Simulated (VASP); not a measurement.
# CeO2 (Fm-3m) in VASP: a series of runs

Runs on CeO2. Level: r2SCAN. Tasks: single point.

Program: VASP 6.6.1. These are calculated values, not measurements. Logs are shortened: lines on timing, memory, paths and dates and some standing lists are left out, and cuts for length are marked.

## 1. The structure

It takes space group Fm-3m (No. 225, cubic). Conventional cell: a = 5.473 Å, b = 5.473 Å, c = 5.473 Å, α = 90.00°, β = 90.00°, γ = 90.00°. Around Ce (site symmetry m-3m) lie 8 O at 2.37 Å. O (site symmetry -43m) has 4 Ce at 2.37 Å as nearest neighbours.

## 2. Single point, r2SCAN

Contents of POSCAR:

```
CeO2
1.0
    0.0000000000      2.7366882967      2.7366882967
    2.7366882967      0.0000000000      2.7366882967
    2.7366882967      2.7366882967      0.0000000000
Ce O
1 2
Direct
    0.0000000000      0.0000000000      0.0000000000
    0.2500000000      0.2500000000      0.2500000000
    0.7500000000      0.7500000000      0.7500000000
```

Contents of INCAR.step1:

```
SYSTEM = CeO2
ALGO = Normal
EDIFF = 1E-4
ENCUT = 520
GGA = PE
ISMEAR = 0
LASPH = .True.
LCHARG = .False.
LREAL = .False.
LWAVE = .True.
NBANDS = 19
NELM = 100
PREC = Accurate
SIGMA = 0.05
```

Contents of INCAR.step2:

```
SYSTEM = CeO2
ALGO = Normal
EDIFF = 1E-6
ENCUT = 520
ISIF = 2
ISMEAR = 0
ISTART = 1
LASPH = .True.
LCHARG = .False.
LMIXTAU = .True.
LREAL = .False.
LWAVE = .False.
METAGGA = R2SCAN
NBANDS = 19
NELM = 100
PREC = Accurate
SIGMA = 0.05
```

Contents of KPOINTS:

```
k-points
0
Gamma
  8 8 8
  0 0 0
```

Potentials or basis: VASP PAW PBE potentials, release 64 (Ce, O).

Started as:

```sh
$ cat potpaw_PBE.64/Ce/POTCAR potpaw_PBE.64/O/POTCAR > POTCAR
$ cp INCAR.step1 INCAR
$ mpirun -np 1 vasp_std > vasp.out
$ cp INCAR.step2 INCAR
$ mpirun -np 1 vasp_std > vasp.out
```

OUTCAR:

```text
SYSTEM = CeO2
   EDIFF = 1E-6
   ENCUT = 520
   ISIF = 2
   ISMEAR = 0
   ISTART = 1
   LASPH = .True.
   LREAL = .False.
   METAGGA = R2SCAN
   NELM = 100
   PREC = Accurate

 ion  position               nearest neighbor table
   1  0.000  0.000  0.000-   3 2.37   3 2.37   3 2.37   2 2.37   2 2.37   2 2.37   3 2.37   2 2.37

   2  0.250  0.250  0.250-   1 2.37   1 2.37   1 2.37   1 2.37
   3  0.750  0.750  0.750-   1 2.37   1 2.37   1 2.37   1 2.37

  LATTYP: Found a face centered cubic cell.
 ALAT       =     5.4733765934

  Lattice vectors:

 A1 = (   0.0000000000,   2.7366882967,   2.7366882967)
 A2 = (   2.7366882967,   0.0000000000,   2.7366882967)
 A3 = (   2.7366882967,   2.7366882967,   0.0000000000)

Analysis of symmetry for initial positions (statically):
=====================================================================
 Subroutine PRICEL returns:
 Original cell was already a primitive cell.

 Routine SETGRP: Setting up the symmetry group for a
 face centered cubic supercell.

 Subroutine GETGRP returns: Found 48 space group operations
 (whereof 48 operations were pure point group operations)
 out of a pool of 48 trial point group operations.

The static configuration has the point symmetry O_h .

Analysis of symmetry for dynamics (positions and initial velocities):
=====================================================================
 Subroutine PRICEL returns:
 Original cell was already a primitive cell.

 Routine SETGRP: Setting up the symmetry group for a
 face centered cubic supercell.

 Subroutine GETGRP returns: Found 48 space group operations
 (whereof 48 operations were pure point group operations)
 out of a pool of 48 trial point group operations.

The dynamic configuration has the point symmetry O_h .

 Subroutine INISYM returns: Found 48 space group operations
 (whereof 48 operations are pure point group operations),
 and found     1 'primitive' translations

----------------------------------------------------------------------------------------

                                     Primitive cell

  volume of cell :      40.9927

  direct lattice vectors                    reciprocal lattice vectors
     0.000000000  2.736688297  2.736688297    -0.182702575  0.182702575  0.182702575
     2.736688297  0.000000000  2.736688297     0.182702575 -0.182702575  0.182702575
     2.736688297  2.736688297  0.000000000     0.182702575  0.182702575 -0.182702575

  length of vectors
     3.870261705  3.870261705  3.870261705     0.316450143  0.316450143  0.316450143

  position of ions in fractional coordinates (direct lattice)
     0.000000000  0.000000000  0.000000000
     0.250000000  0.250000000  0.250000000
     0.750000000  0.750000000  0.750000000

  ion indices of the primitive-cell ions
   primitive index   ion index
                 1           1
                 2           2
                 3           3

----------------------------------------------------------------------------------------

 KPOINTS: k-points

Automatic generation of k-mesh.
 Grid dimensions read from file:
 generate k-points for:    8    8    8

 Generating k-lattice:

  Cartesian coordinates                     Fractional coordinates (reciprocal lattice)
    -0.022837822  0.022837822  0.022837822     0.125000000  0.000000000  0.000000000
     0.022837822 -0.022837822  0.022837822     0.000000000  0.125000000  0.000000000
     0.022837822  0.022837822 -0.022837822     0.000000000  0.000000000  0.125000000

  Length of vectors
     0.039556268  0.039556268  0.039556268

  Shift w.r.t. Gamma in fractional coordinates (k-lattice)
     0.000000000  0.000000000  0.000000000

 Subroutine IBZKPT returns following result:
 ===========================================

 Found     29 irreducible k-points:

 Following reciprocal coordinates:
            Coordinates               Weight
  0.000000  0.000000  0.000000      1.000000
  0.125000  0.000000  0.000000      8.000000
  0.250000  0.000000  0.000000      8.000000
  0.375000  0.000000  0.000000      8.000000
  0.500000  0.000000  0.000000      4.000000
  0.125000  0.125000  0.000000      6.000000
[... 16 lines left out ...]
  0.500000  0.250000  0.125000     48.000000
 -0.375000  0.250000  0.125000     24.000000
 [... further k-points ...]
   k-points           NKPTS =     29   k-points in BZ     NKDIM =     29   number of bands    NBANDS=     19
   number of dos      NEDOS =    301   number of ions     NIONS =      3
   total plane-waves  NPLWV =  27000
   dimension x,y,z NGX =    30 NGY =   30 NGZ =   30
   dimension x,y,z NGXF=    60 NGYF=   60 NGZF=   60
   ions per type =               1   2
   NGX,Y,Z   is equivalent  to a cutoff of  12.89, 12.89, 12.89 a.u.
   NGXF,Y,Z  is equivalent  to a cutoff of  25.77, 25.77, 25.77 a.u.
 SYSTEM =  CeO2
   PREC   = accura    normal or accurate (medium, high low for compatibility)
   ISTART =      1    job   : 0-new  1-cont  2-samecut
   ICHARG =      0    charge: 1-file 2-atom 10-const
   ISPIN  =      1    spin polarized calculation?
   LNONCOLLINEAR =      F non collinear calculations
   LSORBIT =      F    spin-orbit coupling
   LASPH  =      T    aspherical Exc in radial PAW
   ENCUT  =  520.0 eV  38.22 Ry    6.18 a.u.   7.20  7.20  7.20*2*pi/ulx,y,z
   NELM   =    100;   NELMIN=  2; NELMDL=  0     # of ELM steps
   EDIFF  = 0.1E-05   stopping-criterion for ELM
   LREAL  =      F    real-space projection
   EDIFFG = 0.1E-04   stopping-criterion for IOM
   NSW    =      0    number of steps for IOM
   IBRION =     -1    ionic relax: 0-MD 1-quasi-New 2-CG
   NFREE  =      0    steps in history (QN), initial steepest desc. (CG)
   ISIF   =      2    stress and relaxation
   ISYM   =      2    0-nonsym 1-usesym 2-fastsym
   POTIM  = 0.5000    time-step for ionic-motion
   TEBEG  =    0.0;   TEEND  =   0.0 temperature during run
   PSTRESS=    0.0 pullay stress
   NELECT =      24.0000    total number of electrons
   NUPDOWN=      -1.0000    fix difference up-down
   EMIN   =  10.00;   EMAX   =-10.00  energy-range for DOS
   EFERMI =   0.00;   METHOD = LEGACY
   ISMEAR =     0;   SIGMA  =   0.05  broadening in eV -4-tet -1-fermi 0-gaus
   EFERMI_NEDOS =   21; number of points for ismear=-14 and -15
   IALGO  =     38    algorithm
   IMIX   =      4    mixing-type and parameters
     AMIX     =   0.40;   BMIX     =  1.00
     AMIX_MAG =   1.60;   BMIX_MAG =  1.00
  volume/ion in A,a.u.               =      13.66        92.21
  Fermi-wavevector in a.u.,A,eV,Ry     =   1.369546  2.588066 25.519847  1.875656
  Thomas-Fermi vector in A             =   2.495412
   LORBIT       =      0    0 simple, 1 ext, 2 COOP (PROOUT), +10 PAW based schemes
   METAGGA = R2SCAN    functional components
   LHFCALC =     F    Hartree Fock is set to
   AEXX    =    0.0000 exact exchange contribution
   IVDW    =     0    specifies the selected vdW correction
   LEPSILON=     F    determine dielectric tensor
   LRPA    =     F    only Hartree local field effects (RPA)
 non-spin polarized calculation
 Gauss-broadening in eV      SIGMA  =   0.05
  energy-cutoff  :      520.00
  volume of cell :       40.99
 maximum number of plane-waves:      1124
 NGX is ok and might be reduce to    30
   NGX = 15   NGY = 15   NGZ = 15

 number of electron      23.9999992 magnetization

 Free energy of the ion-electron system (eV)
  ---------------------------------------------------
  ext. energy  EPLUGINS =         0.00000000
  ---------------------------------------------------
  free energy    TOTEN  =       -54.02403663 eV

  energy without entropy =      -54.02403663  energy(sigma->0) =      -54.02403663

 E-fermi :   5.0225     XC(G=0): -11.8593

 val. band max:        4.7231160292   @ k =  -0.2500   0.2500   0.0000
 cond. band min:       6.8208445326   @ k =   0.5000   0.0000   0.0000
 fundamental gap:      2.0977285034
 Fermi energy:         5.0225208331

 k-point     1 :       0.0000    0.0000    0.0000
  band No.  band energies     occupation
      1     -28.8933      2.00000
      2     -12.4966      2.00000
      3     -11.5966      2.00000
      4     -10.5572      2.00000
      5     -10.5572      2.00000
      6     -10.5572      2.00000
[... 11 lines left out ...]
     18       7.7588      0.00000
     19       7.7588      0.00000

 k-point     2 :       0.1250    0.0000    0.0000
  band No.  band energies     occupation
      1     -28.8671      2.00000
      2     -12.9573      2.00000
      3     -11.7068      2.00000
      4     -10.5899      2.00000
      5     -10.5899      2.00000
      6     -10.0722      2.00000
[... 11 lines left out ...]
     18       7.6762      0.00000
     19       7.6762      0.00000

 k-point     3 :       0.2500    0.0000    0.0000
  band No.  band energies     occupation
      1     -28.8006      2.00000
      2     -13.6901      2.00000
      3     -11.9897      2.00000
      4     -10.6667      2.00000
      5     -10.6667      2.00000
      6      -9.2286      2.00000
[... 11 lines left out ...]
     18       7.5904      0.00000
     19       7.5904      0.00000

 k-point     4 :       0.3750    0.0000    0.0000
  band No.  band energies     occupation
      1     -28.7329      2.00000
      2     -14.2377      2.00000
      3     -12.2488      2.00000
      4     -10.7410      2.00000
      5     -10.7410      2.00000
      6      -8.5521      2.00000
[... 11 lines left out ...]
     18       7.6131      0.00000
     19       7.6131      0.00000

 k-point     5 :       0.5000    0.0000    0.0000
  band No.  band energies     occupation
      1     -28.7043      2.00000
      2     -14.4374      2.00000
      3     -12.3490      2.00000
      4     -10.7711      2.00000
      5     -10.7711      2.00000
      6      -8.2950      2.00000
[... 11 lines left out ...]
     18       7.6455      0.00000
     19       7.6741      0.00000
[... 334 lines left out ...]
      2     -14.7777      2.00000
      3     -12.2968      2.00000
      4     -11.0878      2.00000
      5     -11.0878      2.00000
      6      -7.6402      2.00000
[... 11 lines left out ...]
     18       7.4943      0.00000
     19       8.0336      0.00000

 k-point    22 :       0.3750    0.2500    0.1250
  band No.  band energies     occupation
      1     -28.7506      2.00000
      2     -13.9719      2.00000
      3     -12.5378      2.00000
      4     -10.7799      2.00000
      5     -10.2632      2.00000
      6      -8.9287      2.00000
[... 11 lines left out ...]
     18       7.4299      0.00000
     19       7.5600      0.00000

 k-point    23 :       0.5000    0.2500    0.1250
  band No.  band energies     occupation
      1     -28.6957      2.00000
      2     -14.1800      2.00000
      3     -13.1241      2.00000
      4     -10.8646      2.00000
      5      -9.8244      2.00000
      6      -8.7147      2.00000
[... 11 lines left out ...]
     18       7.4464      0.00000
     19       7.7025      0.00000

 k-point    24 :      -0.3750    0.2500    0.1250
  band No.  band energies     occupation
      1     -28.6726      2.00000
      2     -14.2300      2.00000
      3     -13.3731      2.00000
      4     -10.9021      2.00000
      5      -9.6446      2.00000
      6      -8.6449      2.00000
[... 11 lines left out ...]
     18       7.4489      0.00000
     19       7.7910      0.00000

 [... further k-points ...]
[... 5 lines left out ...]
  --------------------------------------------------------------------------------------
  -------------------------------------------------------------------------------------
  Total       -0.9882050     -0.9882050     -0.9882050     -0.0000000     -0.0000000      0.0000000
  in kB      -38.6235004    -38.6235004    -38.6235004     -0.0000000     -0.0000000      0.0000000
  external PRESSURE =     -38.6235004 kB  Pullay stress =       0.0000000 kB

 VOLUME and BASIS-vectors are now :
 -----------------------------------------------------------------------------
  energy-cutoff  :      520.00
  volume of cell :       40.99
      direct lattice vectors                 reciprocal lattice vectors
     0.000000000  2.736688297  2.736688297    -0.182702575  0.182702575  0.182702575
     2.736688297  0.000000000  2.736688297     0.182702575 -0.182702575  0.182702575
     2.736688297  2.736688297  0.000000000     0.182702575  0.182702575 -0.182702575

 POSITION                                       TOTAL-FORCE (eV/Angst)
 -----------------------------------------------------------------------------------
      0.00000      0.00000      0.00000        -0.000000     -0.000000     -0.000000
      1.36834      1.36834      1.36834         0.000000      0.000000      0.000000
      4.10503      4.10503      4.10503        -0.000000     -0.000000     -0.000000
 -----------------------------------------------------------------------------------
    total drift:                                0.000000     -0.000000      0.000000

  FREE ENERGIE OF THE ION-ELECTRON SYSTEM (eV)
  ---------------------------------------------------
  free  energy   TOTEN  =       -54.0240366309 eV

  energy  without entropy=      -54.0240366309  energy(sigma->0) =      -54.02403663
```

Run time: 70 s. Hardware: 1 thread of Intel Xeon 6975P-C (Granite Rapids), shared host; peak memory 0.19 GiB.

Results:

| Property | Result |
| --- | --- |
| Free energy | -54.0240 eV |
| Pressure | -3.9 GPa |
| Band gap on the k mesh | 2.10 eV, indirect (least direct gap 2.22 eV) |

Caveat: the PAW data sets were made with another functional, which shifts forces and pressure a little; spin-orbit coupling is left out, which moves the levels of the heavy elements; without U or exact exchange the f levels are misplaced, which can shift volumes.

## 3. Single point, r2SCAN

This run uses another cell than the first one, of 13.93 Å³/atom, 1.020 times its volume.

Contents of POSCAR:

```
CeO2
1.0
    0.0000000000      2.7544594979      2.7544594979
    2.7544594979      0.0000000000      2.7544594979
    2.7544594979      2.7544594979      0.0000000000
Ce O
1 2
Direct
    0.0000000000      0.0000000000      0.0000000000
    0.2500000000      0.2500000000      0.2500000000
    0.7500000000      0.7500000000      0.7500000000
```

Contents of INCAR.step1:

```
PREC = Accurate
ENCUT = 520
ISMEAR = 0
SIGMA = 0.05
LREAL = F
LASPH = T
NELM = 100
NBANDS = 19
GGA = PE
ALGO = Normal
EDIFF = 1E-4
LWAVE = T
LCHARG = F
```

Contents of INCAR.step2:

```
PREC = Accurate
ENCUT = 520
EDIFF = 1E-6
ISMEAR = 0
SIGMA = 0.05
LREAL = F
LASPH = T
NELM = 100
ALGO = Normal
ISIF = 2
LWAVE = F
LCHARG = F
METAGGA = R2SCAN
LMIXTAU = T
NBANDS = 19
ISTART = 1
```

Contents of KPOINTS:

```
regular mesh
0
Gamma
  8 8 8
```

Potentials or basis: VASP PAW PBE potentials, release 64 (Ce, O).

Started as:

```sh
$ cat potpaw_PBE.64/Ce/POTCAR potpaw_PBE.64/O/POTCAR > POTCAR
$ cp INCAR.step1 INCAR
$ mpirun -np 1 vasp_std > vasp.out
$ cp INCAR.step2 INCAR
$ mpirun -np 1 vasp_std > vasp.out
```

Wall time 70 s (1 thread of Intel Xeon 6975P-C (Granite Rapids), shared host); peak memory 0.19 GiB.

Results (log left out):

| Quantity | Value |
| --- | --- |
| Free energy | -53.9984 eV |
| Pressure | -7.1 GPa |
| Band gap on the k mesh | 2.03 eV, indirect (least direct gap 2.15 eV) |

Levels at points of the mesh, in eV from the valence-band top:
```csv
k point,band 9,band 10,band 11,band 12,band 13,band 14,band 15,band 16
"(0.00, 0.00, 0.00)",-3.64,-0.54,-0.54,-0.54,2.42,2.42,2.42,2.53
"(0.50, 0.00, 0.00)",-1.27,-1.15,-0.76,-0.76,2.03,2.24,2.24,2.42
"(0.50, 0.50, 0.00)",-1.23,-0.71,-0.71,-0.54,2.17,2.17,2.17,2.30
```

Caveat: the PAW data sets were made with another functional, which shifts forces and pressure a little; spin-orbit coupling is left out, which moves the levels of the heavy elements; without U or exact exchange the f levels are misplaced, which can shift volumes. r2SCAN opens gaps a little over a GGA but as a rule still falls short of measured ones.
